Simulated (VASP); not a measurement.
# YIn (P4/mmm) in VASP: notebook

The runs below take YIn through single point, with PBEsol.

Everything below comes from runs of VASP 6.6.1. Logs are shortened: lines on timing, memory, paths and dates and some standing lists are left out, and cuts for length are marked.

## 1. The cell of the first run

Symmetry: P4/mmm, No. 123, tetragonal system. The conventional cell has a = 3.810 Å, b = 3.810 Å, c = 3.734 Å, α = 90.00°, β = 90.00°, γ = 90.00°. Within 4.3 Å of Y (site symmetry 4/mmm) lie 8 In at 3.28 Å and 6 Y at 3.73 to 3.81 Å. Within 4.3 Å of In (site symmetry 4/mmm) lie 8 Y at 3.28 Å and 6 In at 3.73 to 3.81 Å.

## 2. Single point, PBEsol (strain -0.0200 x Voigt [0, 1, 0, 0, 0, 0])

INCAR reads:

```
ALGO = Fast
EDIFF = 1E-6
ENCUT = 520
GGA = PS
ISIF = 2
ISMEAR = 0
LASPH = True
LCHARG = False
LREAL = False
LWAVE = False
NBANDS = 19
NELM = 80
PREC = Accurate
SIGMA = 0.15
```

KPOINTS reads:

```
k-points
0
Gamma
  12 12 12
```

POSCAR reads:

```
YIn
1.0
    3.8100000000      0.0000000000      0.0000000000
    0.0000000000      3.7338000000      0.0000000000
    0.0000000000      0.0000000000      3.8100000000
Y In
1 1
Direct
    0.5000000000      0.5000000000      0.5000000000
    0.0000000000      0.0000000000      0.0000000000
```

Potentials or basis: VASP PAW PBE potentials, release 64 (Y_sv, In_d).

Started as:

```sh
$ cat potpaw_PBE.64/Y_sv/POTCAR potpaw_PBE.64/In_d/POTCAR > POTCAR
$ mpirun -np 1 vasp_std > vasp.out
```

OUTCAR:

```text
EDIFF = 1E-6
   ENCUT = 520
   GGA = PS
   ISIF = 2
   ISMEAR = 0
   LASPH = True
   LREAL = False
   NELM = 80
   PREC = Accurate

 ion  position               nearest neighbor table
   1  0.500  0.500  0.500-   2 3.28   2 3.28   2 3.28   2 3.28   2 3.28   2 3.28   2 3.28   2 3.28

   2  0.000  0.000  0.000-   1 3.28   1 3.28   1 3.28   1 3.28   1 3.28   1 3.28   1 3.28   1 3.28

  LATTYP: Found a simple tetragonal cell.
 ALAT       =     3.8100000000
 C/A-ratio  =     0.9800000000

  Lattice vectors:

 A1 = (  -3.8100000000,   0.0000000000,   0.0000000000)
 A2 = (   0.0000000000,   0.0000000000,   3.8100000000)
 A3 = (   0.0000000000,   3.7338000000,   0.0000000000)

Analysis of symmetry for initial positions (statically):
=====================================================================
 Subroutine PRICEL returns:
 Original cell was already a primitive cell.

 Routine SETGRP: Setting up the symmetry group for a
 simple tetragonal supercell.

 Subroutine GETGRP returns: Found 16 space group operations
 (whereof 16 operations were pure point group operations)
 out of a pool of 16 trial point group operations.

The static configuration has the point symmetry D_4h.

Analysis of symmetry for dynamics (positions and initial velocities):
=====================================================================
 Subroutine PRICEL returns:
 Original cell was already a primitive cell.

 Routine SETGRP: Setting up the symmetry group for a
 simple tetragonal supercell.

 Subroutine GETGRP returns: Found 16 space group operations
 (whereof 16 operations were pure point group operations)
 out of a pool of 16 trial point group operations.

The dynamic configuration has the point symmetry D_4h.

 Subroutine INISYM returns: Found 16 space group operations
 (whereof 16 operations are pure point group operations),
 and found     1 'primitive' translations

----------------------------------------------------------------------------------------

                                     Primitive cell

  volume of cell :      54.2002

  direct lattice vectors                    reciprocal lattice vectors
     3.810000000  0.000000000  0.000000000     0.262467192  0.000000000  0.000000000
     0.000000000  3.733800000  0.000000000     0.000000000  0.267823665  0.000000000
     0.000000000  0.000000000  3.810000000     0.000000000  0.000000000  0.262467192

  length of vectors
     3.810000000  3.733800000  3.810000000     0.262467192  0.267823665  0.262467192

[... 66 lines left out ...]
   dimension x,y,z NGXF=    56 NGYF=   56 NGZF=   56
   ions per type =               1   1
   NGX,Y,Z   is equivalent  to a cutoff of  12.22, 12.47, 12.22 a.u.
   NGXF,Y,Z  is equivalent  to a cutoff of  24.44, 24.93, 24.44 a.u.
 SYSTEM =  unknown system
   PREC   = accura    normal or accurate (medium, high low for compatibility)
   ISTART =      0    job   : 0-new  1-cont  2-samecut
   ICHARG =      2    charge: 1-file 2-atom 10-const
   ISPIN  =      1    spin polarized calculation?
   LNONCOLLINEAR =      F non collinear calculations
   LSORBIT =      F    spin-orbit coupling
   LASPH  =      T    aspherical Exc in radial PAW
   ENCUT  =  520.0 eV  38.22 Ry    6.18 a.u.   7.08  6.94  7.08*2*pi/ulx,y,z
   NELM   =     80;   NELMIN=  2; NELMDL= -5     # of ELM steps
   EDIFF  = 0.1E-05   stopping-criterion for ELM
   LREAL  =      F    real-space projection
[... 7 lines left out ...]
   TEBEG  =    0.0;   TEEND  =   0.0 temperature during run
   PSTRESS=    0.0 pullay stress
   NELECT =      24.0000    total number of electrons
   NUPDOWN=      -1.0000    fix difference up-down
   EMIN   =  10.00;   EMAX   =-10.00  energy-range for DOS
   EFERMI =   0.00;   METHOD = LEGACY
   ISMEAR =     0;   SIGMA  =   0.15  broadening in eV -4-tet -1-fermi 0-gaus
   EFERMI_NEDOS =   21; number of points for ismear=-14 and -15
   IALGO  =     68    algorithm
   IMIX   =      4    mixing-type and parameters
     AMIX     =   0.40;   BMIX     =  1.00
     AMIX_MAG =   1.60;   BMIX_MAG =  1.00
  volume/ion in A,a.u.               =      27.10       182.88
  Fermi-wavevector in a.u.,A,eV,Ry     =   1.247800  2.358000 21.184330  1.557004
  Thomas-Fermi vector in A             =   2.381915
   LORBIT       =      0    0 simple, 1 ext, 2 COOP (PROOUT), +10 PAW based schemes
   GGA     = PS    functional components
   LHFCALC =     F    Hartree Fock is set to
   AEXX    =    0.0000 exact exchange contribution
   IVDW    =     0    specifies the selected vdW correction
   LEPSILON=     F    determine dielectric tensor
   LRPA    =     F    only Hartree local field effects (RPA)
 non-spin polarized calculation
 RMM-DIIS sequential band-by-band and
 Gauss-broadening in eV      SIGMA  =   0.15
  energy-cutoff  :      520.00
  volume of cell :       54.20
 maximum number of plane-waves:      1476
   NGX = 15   NGY = 13   NGZ = 15

 number of electron      23.9999991 magnetization

 Free energy of the ion-electron system (eV)
  ---------------------------------------------------
  ext. energy  EPLUGINS =         0.00000000
  ---------------------------------------------------
  free energy    TOTEN  =       -10.88497714 eV

  energy without entropy =      -10.87193417  energy(sigma->0) =      -10.87845566

 E-fermi :   5.6842     XC(G=0): -10.2952

 val. band max:        5.6824602788   @ k =   0.4167   0.1667   0.0000
 cond. band min:       5.7062158087   @ k =   0.1667   0.5000   0.0000
 fundamental gap:      0.0237555299
 Fermi energy:         5.6841986536

 k-point     1 :       0.0000    0.0000    0.0000
  band No.  band energies     occupation
      1     -37.2755      2.00000
      2     -17.2184      2.00000
      3     -17.2184      2.00000
      4     -17.1929      2.00000
      5      -8.6418      2.00000
      6      -8.6305      2.00000
[... 505 lines left out ...]
      6      -8.5778      2.00000
[... 11 lines left out ...]
     18      11.8345      0.00000
     19      13.5713      0.00000

 [... further k-points ...]
[... 5 lines left out ...]
  --------------------------------------------------------------------------------------
  -------------------------------------------------------------------------------------
  Total       -1.2094740     -1.1355163     -1.2094740     -0.0000000      0.0000000      0.0000000
  in kB      -35.7524740    -33.5662591    -35.7524740     -0.0000000      0.0000000      0.0000000
  external PRESSURE =     -35.0237357 kB  Pullay stress =       0.0000000 kB

 VOLUME and BASIS-vectors are now :
 -----------------------------------------------------------------------------
  energy-cutoff  :      520.00
  volume of cell :       54.20
      direct lattice vectors                 reciprocal lattice vectors
     3.810000000  0.000000000  0.000000000     0.262467192  0.000000000  0.000000000
     0.000000000  3.733800000  0.000000000     0.000000000  0.267823665  0.000000000
     0.000000000  0.000000000  3.810000000     0.000000000  0.000000000  0.262467192

 POSITION                                       TOTAL-FORCE (eV/Angst)
 -----------------------------------------------------------------------------------
      1.90500      1.86690      1.90500         0.000000      0.000000      0.000000
      0.00000      0.00000      0.00000         0.000000      0.000000      0.000000
 -----------------------------------------------------------------------------------
    total drift:                               -0.000000      0.000000      0.000000

  FREE ENERGIE OF THE ION-ELECTRON SYSTEM (eV)
  ---------------------------------------------------
  free  energy   TOTEN  =       -10.8849771423 eV

  energy  without entropy=      -10.8719341682  energy(sigma->0) =      -10.87845566
```

OSZICAR:

```text
N       E                     dE             d eps       ncg     rms          rms(c)
DAV:   1     0.168270848541E+03    0.16827E+03   -0.11836E+04  7481   0.145E+03
DAV:   2     0.148641380430E+01   -0.16678E+03   -0.16265E+03  7613   0.359E+02
DAV:   3    -0.109162915468E+02   -0.12403E+02   -0.12261E+02 12371   0.886E+01
[... 14 lines left out ...]
RMM:  18    -0.108849622143E+02    0.80411E-04   -0.73003E-04 11809   0.143E-01    0.391E-02
RMM:  19    -0.108849766517E+02   -0.14437E-04   -0.12278E-04 11955   0.683E-02    0.570E-02
RMM:  20    -0.108849819838E+02   -0.53322E-05   -0.48479E-05 10104   0.322E-02    0.746E-02
RMM:  21    -0.108849822009E+02   -0.21702E-06   -0.22214E-05  9554   0.219E-02    0.632E-02
RMM:  22    -0.108849768587E+02    0.53422E-05   -0.17573E-05  9465   0.283E-02    0.267E-02
RMM:  23    -0.108849771423E+02   -0.28361E-06   -0.83316E-06  8731   0.140E-02
   1 F= -.10884977E+02 E0= -.10878456E+02  d E =-.130430E-01
```

stdout:

```text
POSCAR found type information on POSCAR Y In
 POSCAR found :  2 types and       2 ions
 scaLAPACK will be used
 -----------------------------------------------------------------------------
|                                                                             |
|                                                                             |
|     You enforced a specific xc type in the INCAR file but a different       |
|     I HOPE YOU KNOW WHAT YOU ARE DOING!                                     |
|                                                                             |
 -----------------------------------------------------------------------------

 LDA part: xc-table for (Slater+PW92), standard interpolation
 POSCAR, INCAR and KPOINTS ok, starting setup
 FFT: planning ... GRIDC
 FFT: planning ... GRID_SOFT
 FFT: planning ... GRID
 WAVECAR not read
 entering main loop
WARNING in EDDRMM: call to ZHEGV failed, returncode =   6  3     19
```

Run time: 6.4 min. Hardware: 1 thread of Intel Xeon 8259CL, shared host; peak memory 0.35 GiB.

What came out:

```yaml
Free_energy: -10.8850 eV
Pressure: -3.5 GPa
Band_gap_on_the_k_mesh: zero (bands 12 and 13 overlap by 2.67 eV)
```

Caveat: the cell differs from its parent crystal (strain -0.0200 x Voigt [0, 1, 0, 0, 0, 0]); the cell stands under tension; the PAW data sets were made with another functional, which shifts forces and pressure a little; spin-orbit coupling is left out, which moves the levels of the heavy elements.

## 3. Single point, PBEsol (strain -0.0150 x Voigt [0, 1, 0, 0, 0, 0])

INCAR reads:

```
ALGO     = Fast           # electronic algorithm
EDIFF    = 1E-6           # SCF threshold, eV
ENCUT    = 520            # plane-wave cutoff, eV
GGA      = PS             # functional
ISIF     = 2              # what is computed and relaxed
ISMEAR   = 0              # smearing method
LASPH    = True           # aspherical terms in the spheres
LCHARG   = False          # write CHGCAR
LREAL    = False          # projectors in reciprocal space
LWAVE    = False          # write WAVECAR
NBANDS   = 19             # bands
NELM     = 60             # most SCF steps
PREC     = Accurate       # precision mode
SIGMA    = 0.15           # smearing width, eV
```

KPOINTS is that of step 2.

POSCAR reads:

```
YIn
1.0
    3.8100000000      0.0000000000      0.0000000000
    0.0000000000      3.7528500000      0.0000000000
    0.0000000000      0.0000000000      3.8100000000
Y In
1 1
Direct
    0.5000000000      0.5000000000      0.5000000000
    0.0000000000      0.0000000000      0.0000000000
```

Potentials or basis: VASP PAW PBE potentials, release 64 (Y_sv, In_d).

Started as:

```sh
$ cat potpaw_PBE.64/Y_sv/POTCAR potpaw_PBE.64/In_d/POTCAR > POTCAR
$ mpirun -np 1 vasp_std > vasp.out
```

It took 5.8 min on 1 thread of Intel Xeon 8259CL, shared host; peak memory 0.35 GiB.

It converged, with:

| Item | Value |
| --- | --- |
| Free energy | -10.8790 eV |
| Pressure | -3.7 GPa |
| Band gap on the k mesh | zero (bands 12 and 13 overlap by 2.68 eV) |

Stress tensor (GPa, compression positive):
```
-3.79  0.00  0.00
 0.00 -3.64  0.00
 0.00  0.00 -3.79
```

Levels at points of the mesh, in eV from the Fermi level:
```csv
k point,band 10,band 11,band 12,band 13,band 14,band 15
"(0.00, 0.00, 0.00)",-7.95,-0.31,-0.30,2.79,2.79,3.07
"(0.50, 0.00, 0.00)",-5.72,-4.06,0.11,0.55,0.76,3.43
"(0.00, 0.50, 0.00)",-5.61,-4.03,0.16,0.57,0.57,3.36
"(0.50, 0.50, 0.00)",-5.14,-1.48,-1.41,-0.40,2.03,2.08
"(0.50, 0.00, 0.50)",-5.23,-1.49,-1.49,-0.47,2.17,2.17
"(0.50, 0.50, 0.50)",-2.62,-2.42,-2.41,-2.41,3.59,3.59
```

Caveat: the cell differs from its parent crystal (strain -0.0150 x Voigt [0, 1, 0, 0, 0, 0]); the cell stands under tension; the PAW data sets were made with another functional, which shifts forces and pressure a little; spin-orbit coupling is left out, which moves the levels of the heavy elements.

## 4. Single point, PBEsol (strain -0.0100 x Voigt [0, 1, 0, 0, 0, 0])

INCAR reads:

```
PREC = Accurate
ENCUT = 520
EDIFF = 1E-6
ISMEAR = 0
SIGMA = 0.15
LREAL = F
LASPH = T
NELM = 100
ALGO = Fast
ISIF = 2
LWAVE = F
LCHARG = F
GGA = PS
NBANDS = 19
```

KPOINTS reads:

```
regular mesh
0
Gamma
  12 12 12
```

POSCAR reads:

```
YIn
1.0
    3.8100000000      0.0000000000      0.0000000000
    0.0000000000      3.7719000000      0.0000000000
    0.0000000000      0.0000000000      3.8100000000
Y In
1 1
Direct
    0.5000000000      0.5000000000      0.5000000000
    0.0000000000      0.0000000000      0.0000000000
```

Started as:

```sh
$ cat potpaw_PBE.64/Y_sv/POTCAR potpaw_PBE.64/In_d/POTCAR > POTCAR
$ mpirun -np 1 vasp_std > vasp.out
```

Wall time 6 min (1 thread of Intel Xeon 8259CL, shared host); peak memory 0.35 GiB.

Results (log left out):

```
Free energy            : -10.8726 eV
Pressure               : -4.0 GPa
Band gap on the k mesh : zero (bands 12 and 13 overlap by 2.67 eV)
```

Stress tensor (GPa, compression positive):
```
-4.00  0.00  0.00
 0.00 -3.90  0.00
 0.00  0.00 -4.00
```

Levels at points of the mesh, in eV from the Fermi level:
```tsv
k point	band 9	band 10	band 11	band 12	band 13	band 14	band 15	band 16
(0.00, 0.00, 0.00)	-14.23	-7.92	-0.30	-0.30	2.81	2.81	3.00	3.30
(0.50, 0.00, 0.00)	-14.19	-5.69	-4.04	0.12	0.58	0.71	3.41	4.33
(0.00, 0.50, 0.00)	-14.18	-5.63	-4.02	0.15	0.59	0.59	3.36	4.49
(0.50, 0.50, 0.00)	-14.12	-5.14	-1.47	-1.42	-0.41	2.04	2.07	4.51
(0.50, 0.00, 0.50)	-14.12	-5.20	-1.48	-1.48	-0.46	2.13	2.13	4.46
(0.50, 0.50, 0.50)	-14.11	-2.63	-2.40	-2.40	-2.40	3.57	3.57	3.59
```

Caveat: the cell differs from its parent crystal (strain -0.0100 x Voigt [0, 1, 0, 0, 0, 0]); the cell stands under tension; the PAW data sets were made with another functional, which shifts forces and pressure a little; spin-orbit coupling is left out, which moves the levels of the heavy elements.

## 5. Single point, PBEsol (strain -0.0050 x Voigt [0, 1, 0, 0, 0, 0])

INCAR reads:

```
PREC = Accurate
ENCUT = 520
EDIFF = 1E-7
ISMEAR = 0
SIGMA = 0.15
LREAL = F
LASPH = T
NELM = 60
ALGO = Fast
ISIF = 2
LWAVE = F
LCHARG = F
GGA = PS
NBANDS = 19
```

KPOINTS is that of step 4.

POSCAR reads:

```
YIn
1.0
    3.8100000000      0.0000000000      0.0000000000
    0.0000000000      3.7909500000      0.0000000000
    0.0000000000      0.0000000000      3.8100000000
Y In
1 1
Direct
    0.5000000000      0.5000000000      0.5000000000
    0.0000000000      0.0000000000      0.0000000000
```

Started as:

```sh
$ cat potpaw_PBE.64/Y_sv/POTCAR potpaw_PBE.64/In_d/POTCAR > POTCAR
$ mpirun -np 1 vasp_std > vasp.out
```

Wall time 8 min (1 thread of Intel Xeon 8259CL, shared host); peak memory 0.35 GiB.

Results (log left out):

| Property | Result |
| --- | --- |
| Free energy | -10.8657 eV |
| Pressure | -4.2 GPa |
| Band gap on the k mesh | zero (bands 12 and 13 overlap by 2.65 eV) |

Levels at points of the mesh, in eV from the Fermi level:
| k point | band 9 | band 10 | band 11 | band 12 | band 13 | band 14 | band 15 | band 16 |
| --- | --- | --- | --- | --- | --- | --- | --- | --- |
| (0.00, 0.00, 0.00) | -14.23 | -7.90 | -0.30 | -0.29 | 2.83 | 2.83 | 2.92 | 3.30 |
| (0.50, 0.00, 0.00) | -14.18 | -5.68 | -4.02 | 0.13 | 0.60 | 0.67 | 3.38 | 4.33 |
| (0.00, 0.50, 0.00) | -14.18 | -5.64 | -4.01 | 0.15 | 0.61 | 0.61 | 3.36 | 4.41 |
| (0.50, 0.50, 0.00) | -14.12 | -5.14 | -1.46 | -1.44 | -0.42 | 2.05 | 2.07 | 4.48 |
| (0.50, 0.00, 0.50) | -14.12 | -5.17 | -1.46 | -1.46 | -0.45 | 2.10 | 2.10 | 4.45 |
| (0.50, 0.50, 0.50) | -14.11 | -2.64 | -2.38 | -2.38 | -2.38 | 3.55 | 3.55 | 3.56 |

Caveat: the cell differs from its parent crystal (strain -0.0050 x Voigt [0, 1, 0, 0, 0, 0]); the cell stands under tension; the PAW data sets were made with another functional, which shifts forces and pressure a little; spin-orbit coupling is left out, which moves the levels of the heavy elements.

## 6. Single point, PBEsol (strain +0.0050 x Voigt [0, 1, 0, 0, 0, 0])

INCAR reads:

```
SYSTEM = YIn
ALGO = Fast ; EDIFF = 1E-6
ENCUT = 520 ; GGA = PS
ISIF = 2 ; ISMEAR = 0
LASPH = .True. ; LCHARG = .False.
LREAL = .False. ; LWAVE = .False.
NBANDS = 19 ; NELM = 100
PREC = Accurate ; SIGMA = 0.15
```

KPOINTS reads:

```
k-points
0
Gamma
  12 12 12
  0 0 0
```

POSCAR reads:

```
YIn
1.0
    3.8100000000      0.0000000000      0.0000000000
    0.0000000000      3.8290500000      0.0000000000
    0.0000000000      0.0000000000      3.8100000000
Y In
1 1
Direct
    0.5000000000      0.5000000000      0.5000000000
    0.0000000000      0.0000000000      0.0000000000
```

Potentials or basis: VASP PAW PBE potentials, release 64 (Y_sv, In_d).

Started as:

```sh
$ cat potpaw_PBE.64/Y_sv/POTCAR potpaw_PBE.64/In_d/POTCAR > POTCAR
$ mpirun -np 1 vasp_std > vasp.out
```

Run time: 5.9 min. Hardware: 1 thread of Intel Xeon 8259CL, shared host; peak memory 0.35 GiB.

It converged, with:

| Item | Value |
| --- | --- |
| Free energy | -10.8506 eV |
| Pressure | -4.6 GPa |
| Band gap on the k mesh | zero (bands 12 and 13 overlap by 2.62 eV) |

Levels at points of the mesh, in eV from the Fermi level:
```tsv
k point	band 9	band 10	band 11	band 12	band 13	band 14	band 15	band 16
(0.00, 0.00, 0.00)	-14.22	-7.86	-0.29	-0.29	2.77	2.86	2.86	3.27
(0.50, 0.00, 0.00)	-14.17	-5.64	-3.99	0.15	0.58	0.65	3.33	4.33
(0.00, 0.50, 0.00)	-14.18	-5.67	-4.00	0.14	0.64	0.64	3.35	4.26
(0.50, 0.50, 0.00)	-14.11	-5.14	-1.47	-1.44	-0.44	2.06	2.07	4.41
(0.50, 0.00, 0.50)	-14.11	-5.11	-1.44	-1.44	-0.42	2.03	2.03	4.40
(0.50, 0.50, 0.50)	-14.11	-2.66	-2.35	-2.35	-2.35	3.50	3.51	3.51
```

Caveat: the cell differs from its parent crystal (strain +0.0050 x Voigt [0, 1, 0, 0, 0, 0]); the cell stands under tension; the PAW data sets were made with another functional, which shifts forces and pressure a little; spin-orbit coupling is left out, which moves the levels of the heavy elements.

## 7. Summary

| cell | further INCAR settings | gap on the mesh (eV) | pressure (GPa) |
| --- | --- | --- | --- |
| a = 3.810, b = 3.734 Å, 2 atoms | ALGO = Fast; EDIFF = 1e-06; NBANDS = 19 | none | -3.5 |
| a = 3.810, b = 3.753 Å, 2 atoms | ALGO = Fast; EDIFF = 1e-06; NBANDS = 19 | none | -3.7 |
| a = 3.810, b = 3.772 Å, 2 atoms | ALGO = Fast; EDIFF = 1e-06; NBANDS = 19 | none | -4.0 |
| a = 3.810, b = 3.791 Å, 2 atoms | ALGO = Fast; EDIFF = 1e-07; NBANDS = 19 | none | -4.2 |
| a = 3.810, b = 3.829 Å, 2 atoms | ALGO = Fast; EDIFF = 1e-06; NBANDS = 19 | none | -4.6 |

Alike in all rows: task single point; level PBEsol; potentials or basis VASP PAW PBE potentials, release 64 (Y_sv, In_d); no spin polarisation; k mesh 12 × 12 × 12; cutoff (eV) 520; smearing gaussian 0.15 eV.

Caveats: the cell stands under tension; the PAW data sets were made with another functional, which shifts forces and pressure a little; spin-orbit coupling is left out, which moves the levels of the heavy elements.

Total energies depend on the potentials used, so only differences within one code and one set of settings carry meaning.

The gap in the log of VASP goes by the Fermi energy; the results here count the filled bands.